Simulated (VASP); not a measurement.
# Sn2Ir (Fm-3m) in VASP: a series of runs, part 2 of 2

VASP 6.6.1. The steps go on from the part before.

## (3) Single point, PBEsol+D3(BJ)

This run uses another cell than the first one, of 22.35 Å³/atom, 1.026 times its volume.

The input, INCAR:

```
SYSTEM = Sn2Ir
PREC = Accurate
ENCUT = 520
EDIFF = 1E-7
ISMEAR = 0
SIGMA = 0.1
LREAL = .False.
LASPH = .True.
NELM = 60
ALGO = Normal
ISIF = 2
LWAVE = .False.
LCHARG = .False.
GGA = PS
IVDW = 12
NBANDS = 26
```

The input, KPOINTS:

```
Automatic mesh
0
Gamma
  6 6 6
  0 0 0
```

The input, POSCAR:

```
Sn2Ir
1.0
    0.0000000000      3.2243648776      3.2243648776
    3.2243648776      0.0000000000      3.2243648776
    3.2243648776      3.2243648776      0.0000000000
Sn Ir
2 1
Direct
    0.2500000000      0.2500000000      0.2500000000
    0.7500000000      0.7500000000      0.7500000000
    0.0000000000      0.0000000000      0.0000000000
```

Potentials or basis: VASP PAW PBE potentials, release 64 (Sn_d, Ir).

Started as:

```bash
cat potpaw_PBE.64/Sn_d/POTCAR potpaw_PBE.64/Ir/POTCAR > POTCAR
mpirun -np 1 vasp_std > vasp.out
```

OUTCAR:

```text
SYSTEM = Sn2Ir
   PREC = Accurate
   ENCUT = 520
   EDIFF = 1E-7
   ISMEAR = 0
   LREAL = .False.
   LASPH = .True.
   NELM = 60
   ISIF = 2
   GGA = PS
   IVDW = 12
 IVDW          = 12

 ion  position               nearest neighbor table
   1  0.250  0.250  0.250-   3 2.79   3 2.79   3 2.79   3 2.79   2 3.22   2 3.22   2 3.22   2 3.22
                             2 3.22   2 3.22
   2  0.750  0.750  0.750-   3 2.79   3 2.79   3 2.79   3 2.79   1 3.22   1 3.22   1 3.22   1 3.22
                             1 3.22   1 3.22
   3  0.000  0.000  0.000-   1 2.79   2 2.79   2 2.79   2 2.79   2 2.79   1 2.79   1 2.79   1 2.79

  LATTYP: Found a face centered cubic cell.
 ALAT       =     6.4487297552

  Lattice vectors:

 A1 = (   0.0000000000,   3.2243648776,   3.2243648776)
 A2 = (   3.2243648776,   0.0000000000,   3.2243648776)
 A3 = (   3.2243648776,   3.2243648776,   0.0000000000)

Analysis of symmetry for initial positions (statically):
=====================================================================
 Subroutine PRICEL returns:
 Original cell was already a primitive cell.

 Routine SETGRP: Setting up the symmetry group for a
 face centered cubic supercell.

 Subroutine GETGRP returns: Found 48 space group operations
 (whereof 48 operations were pure point group operations)
 out of a pool of 48 trial point group operations.

The static configuration has the point symmetry O_h .

Analysis of symmetry for dynamics (positions and initial velocities):
=====================================================================
 Subroutine PRICEL returns:
 Original cell was already a primitive cell.

 Routine SETGRP: Setting up the symmetry group for a
 face centered cubic supercell.

 Subroutine GETGRP returns: Found 48 space group operations
 (whereof 48 operations were pure point group operations)
 out of a pool of 48 trial point group operations.

The dynamic configuration has the point symmetry O_h .

 Subroutine INISYM returns: Found 48 space group operations
 (whereof 48 operations are pure point group operations),
 and found     1 'primitive' translations
[... 108 lines left out ...]
     AMIX_MAG =   1.60;   BMIX_MAG =  1.00
  volume/ion in A,a.u.               =      22.35       150.81
  Fermi-wavevector in a.u.,A,eV,Ry     =   1.342831  2.537582 24.533944  1.803194
  Thomas-Fermi vector in A             =   2.470953
   LORBIT       =      0    0 simple, 1 ext, 2 COOP (PROOUT), +10 PAW based schemes
   GGA     = PS    functional components
   LHFCALC =     F    Hartree Fock is set to
   AEXX    =    0.0000 exact exchange contribution
   IVDW    =    12    specifies the selected vdW correction
   LEPSILON=     F    determine dielectric tensor
   LRPA    =     F    only Hartree local field effects (RPA)
 non-spin polarized calculation
 Gauss-broadening in eV      SIGMA  =   0.10
  energy-cutoff  :      520.00
  volume of cell :       67.04
 maximum number of plane-waves:      1821
 NGX is ok and might be reduce to    36
   NGX = 17   NGY = 17   NGZ = 17

 number of electron      37.0000011 magnetization

 Free energy of the ion-electron system (eV)
  ---------------------------------------------------
  ext. energy  EPLUGINS =         0.00000000
  ---------------------------------------------------
  free energy    TOTEN  =       -19.20139289 eV

  energy without entropy =      -19.18753870  energy(sigma->0) =      -19.19446579

 E-fermi :   8.1720     XC(G=0): -11.2339

 val. band max:        8.1469547393   @ k =   0.5000   0.0000   0.0000
 cond. band min:       8.1928037454   @ k =   0.3333   0.1667   0.0000
 fundamental gap:      0.0458490061
 Fermi energy:         8.1719989038

 k-point     1 :       0.0000    0.0000    0.0000
  band No.  band energies     occupation
      1     -13.1885      2.00000
      2     -13.1885      2.00000
      3     -13.0883      2.00000
      4     -13.0883      2.00000
      5     -13.0883      2.00000
      6     -12.9497      2.00000
[... 453 lines left out ...]
     25      17.0987      0.00000
     26      18.4596      0.00000

------------------------ aborting loop because EDIFF is reached ----------------------------------------

 Edisp (eV)   -1.40662

 E8    (eV) :    -0.9867

  FORCE on cell =-STRESS in cart. coord.  units (eV):
  Direction    XX          YY          ZZ          XY          YZ          ZX
  --------------------------------------------------------------------------------------
  -------------------------------------------------------------------------------------
  Total      -3.63936    -3.63936    -3.63936    -0.00000    -0.00000     0.00000
  in kB     -86.97069   -86.97069   -86.97069    -0.00000    -0.00000     0.00000
  external pressure =      -86.97 kB  Pullay stress =        0.00 kB

 VOLUME and BASIS-vectors are now :
 -----------------------------------------------------------------------------
  energy-cutoff  :      520.00
  volume of cell :       67.04
      direct lattice vectors                 reciprocal lattice vectors
     0.000000000  3.224364878  3.224364878    -0.155069299  0.155069299  0.155069299
     3.224364878  0.000000000  3.224364878     0.155069299 -0.155069299  0.155069299
     3.224364878  3.224364878  0.000000000     0.155069299  0.155069299 -0.155069299

 POSITION                                       TOTAL-FORCE (eV/Angst)
 -----------------------------------------------------------------------------------
      1.61218      1.61218      1.61218        -0.000000     -0.000000     -0.000000
      4.83655      4.83655      4.83655         0.000000      0.000000      0.000000
      0.00000      0.00000      0.00000         0.000000      0.000000     -0.000000
 -----------------------------------------------------------------------------------
    total drift:                                0.000000      0.000000      0.000000

  FREE ENERGIE OF THE ION-ELECTRON SYSTEM (eV)
  ---------------------------------------------------
  free  energy   TOTEN  =       -20.6080131029 eV

  energy  without entropy=      -20.5941589069  energy(sigma->0) =      -20.60108600
```

OSZICAR:

```text
N       E                     dE             d eps       ncg     rms          rms(c)
DAV:   1     0.343787978458E+03    0.34379E+03   -0.17981E+04   842   0.212E+03
DAV:   2     0.206854525788E+02   -0.32310E+03   -0.31241E+03   832   0.501E+02
DAV:   3    -0.182703884052E+02   -0.38956E+02   -0.38283E+02   968   0.165E+02
DAV:   4    -0.195699868528E+02   -0.12996E+01   -0.12976E+01   980   0.332E+01
DAV:   5    -0.196069527986E+02   -0.36966E-01   -0.36961E-01  1134   0.537E+00    0.819E+00
DAV:   6    -0.193242233613E+02    0.28273E+00   -0.52668E-01   916   0.728E+00    0.322E+00
DAV:   7    -0.192345008894E+02    0.89722E-01   -0.16598E-01  1096   0.426E+00    0.215E+00
DAV:   8    -0.192017407547E+02    0.32760E-01   -0.95805E-02   998   0.263E+00    0.276E-01
DAV:   9    -0.192012398452E+02    0.50091E-03   -0.80591E-03  1002   0.109E+00    0.769E-02
DAV:  10    -0.192013323986E+02   -0.92553E-04   -0.34769E-04   936   0.229E-01    0.374E-02
DAV:  11    -0.192013900647E+02   -0.57666E-04   -0.57951E-05  1014   0.538E-02    0.914E-03
DAV:  12    -0.192013930882E+02   -0.30235E-05   -0.43255E-06   916   0.161E-02    0.484E-03
DAV:  13    -0.192013928654E+02    0.22281E-06   -0.81924E-07   792   0.781E-03    0.687E-04
DAV:  14    -0.192013928929E+02   -0.27492E-07   -0.34581E-08   706   0.176E-03
   1 F= -.20608013E+02 E0= -.20601086E+02  d E =-.138542E-01
```

stdout:

```text
POSCAR found type information on POSCAR SnIr
 POSCAR found :  2 types and       3 ions
 scaLAPACK will be used
 -----------------------------------------------------------------------------
|                                                                             |
|                                                                             |
|     You enforced a specific xc type in the INCAR file but a different       |
|     I HOPE YOU KNOW WHAT YOU ARE DOING!                                     |
|                                                                             |
 -----------------------------------------------------------------------------

 LDA part: xc-table for (Slater+PW92), standard interpolation
 POSCAR, INCAR and KPOINTS ok, starting setup
 FFT: planning ... GRIDC
 FFT: planning ... GRID_SOFT
 FFT: planning ... GRID
 WAVECAR not read
 entering main loop
```

Wall time 13 s (1 thread of Intel Xeon 6975P-C (Granite Rapids), shared host); peak memory 0.21 GiB.

What came out:

| Item | Value |
| --- | --- |
| Free energy | -20.6080 eV |
| Pressure | -8.7 GPa |
| Band gap on the k mesh | none (metal or under the smearing width) |
| Dispersion energy per atom | -0.469 eV |

Levels at points of the mesh, in eV from the Fermi level:
| k point | band 17 | band 18 | band 19 | band 20 | band 21 | band 22 |
| --- | --- | --- | --- | --- | --- | --- |
| (0.00, 0.00, 0.00) | -1.97 | 3.45 | 3.45 | 3.45 | 3.73 | 3.73 |
| (0.50, 0.00, 0.00) | -1.90 | -0.02 | -0.02 | 1.23 | 2.26 | 3.98 |
| (0.50, 0.50, 0.00) | -2.32 | -2.04 | -1.80 | 1.10 | 3.25 | 7.79 |

Caveat: the PAW data sets were made with another functional, which shifts forces and pressure a little; pairwise dispersion overbinds metals, which lowers pressure and volume. Spin-orbit coupling is left out, which matters for the levels of Ir.

## (4) Single point, PBEsol+D3(BJ)

This run uses another cell than the first one, of 22.91 Å³/atom, 1.052 times its volume.

The input, INCAR:

```
PREC     = Accurate       # precision mode
ENCUT    = 520            # plane-wave cutoff, eV
EDIFF    = 1E-6           # SCF threshold, eV
ISMEAR   = 0              # smearing method
SIGMA    = 0.1            # smearing width, eV
LREAL    = False          # projectors in reciprocal space
LASPH    = True           # aspherical terms in the spheres
NELM     = 80             # most SCF steps
ALGO     = Normal         # electronic algorithm
ISIF     = 2              # what is computed and relaxed
LWAVE    = False          # write WAVECAR
LCHARG   = False          # write CHGCAR
GGA      = PS             # functional
IVDW     = 12             # dispersion correction
NBANDS   = 26             # bands
```

The input, KPOINTS:

```
Automatic mesh
0
Gamma
  6 6 6
```

The input, POSCAR:

```
Sn2Ir
1.0
    0.0000000000      3.2513482650      3.2513482650
    3.2513482650      0.0000000000      3.2513482650
    3.2513482650      3.2513482650      0.0000000000
Sn Ir
2 1
Direct
    0.2500000000      0.2500000000      0.2500000000
    0.7500000000      0.7500000000      0.7500000000
    0.0000000000      0.0000000000      0.0000000000
```

Started as:

```bash
cat potpaw_PBE.64/Sn_d/POTCAR potpaw_PBE.64/Ir/POTCAR > POTCAR
mpirun -np 1 vasp_std > vasp.out
```

Wall time 13 s (1 thread of Intel Xeon 6975P-C (Granite Rapids), shared host); peak memory 0.22 GiB.

It converged, with:

```
Free energy                : -20.5054 eV
Pressure                   : -10.8 GPa
Band gap on the k mesh     : none (metal or under the smearing width)
Dispersion energy per atom : -0.457 eV
```

Levels at points of the mesh, in eV from the Fermi level:
| k point | band 15 | band 16 | band 17 | band 18 | band 19 | band 20 | band 21 | band 22 | band 23 | band 24 |
| --- | --- | --- | --- | --- | --- | --- | --- | --- | --- | --- |
| (0.00, 0.00, 0.00) | -2.58 | -1.88 | -1.88 | 3.39 | 3.39 | 3.39 | 3.64 | 3.64 | 3.64 | 4.56 |
| (0.50, 0.00, 0.00) | -2.68 | -1.81 | -1.81 | 0.00 | 0.00 | 1.21 | 2.11 | 3.90 | 3.90 | 8.51 |
| (0.50, 0.50, 0.00) | -2.67 | -2.23 | -2.23 | -1.97 | -1.71 | 1.01 | 3.22 | 7.60 | 7.60 | 7.80 |

Caveat: the PAW data sets were made with another functional, which shifts forces and pressure a little; pairwise dispersion overbinds metals, which lowers pressure and volume. The run has no spin-orbit coupling, so splittings on Ir are missing.

## (5) Overview

```csv
cell,gap on the mesh (eV),pressure (GPa)
"Fm-3m, 21.78 Å³/atom",none,-6.2
"Fm-3m, 22.35 Å³/atom",none,-8.7
"Fm-3m, 22.91 Å³/atom",none,-10.8
```

Alike in all rows: task single point; level PBEsol+D3(BJ); potentials or basis VASP PAW PBE potentials, release 64 (Sn_d, Ir); no spin polarisation; k mesh 6 × 6 × 6; cutoff (eV) 520; smearing gaussian 0.1 eV.

Every run on the cell as given and a fine mesh finds a metal.

Caveats: the PAW data sets were made with another functional, which shifts forces and pressure a little; pairwise dispersion overbinds metals, which lowers pressure and volume.

Total energies depend on the potentials used, so only differences within one code and one set of settings carry meaning.
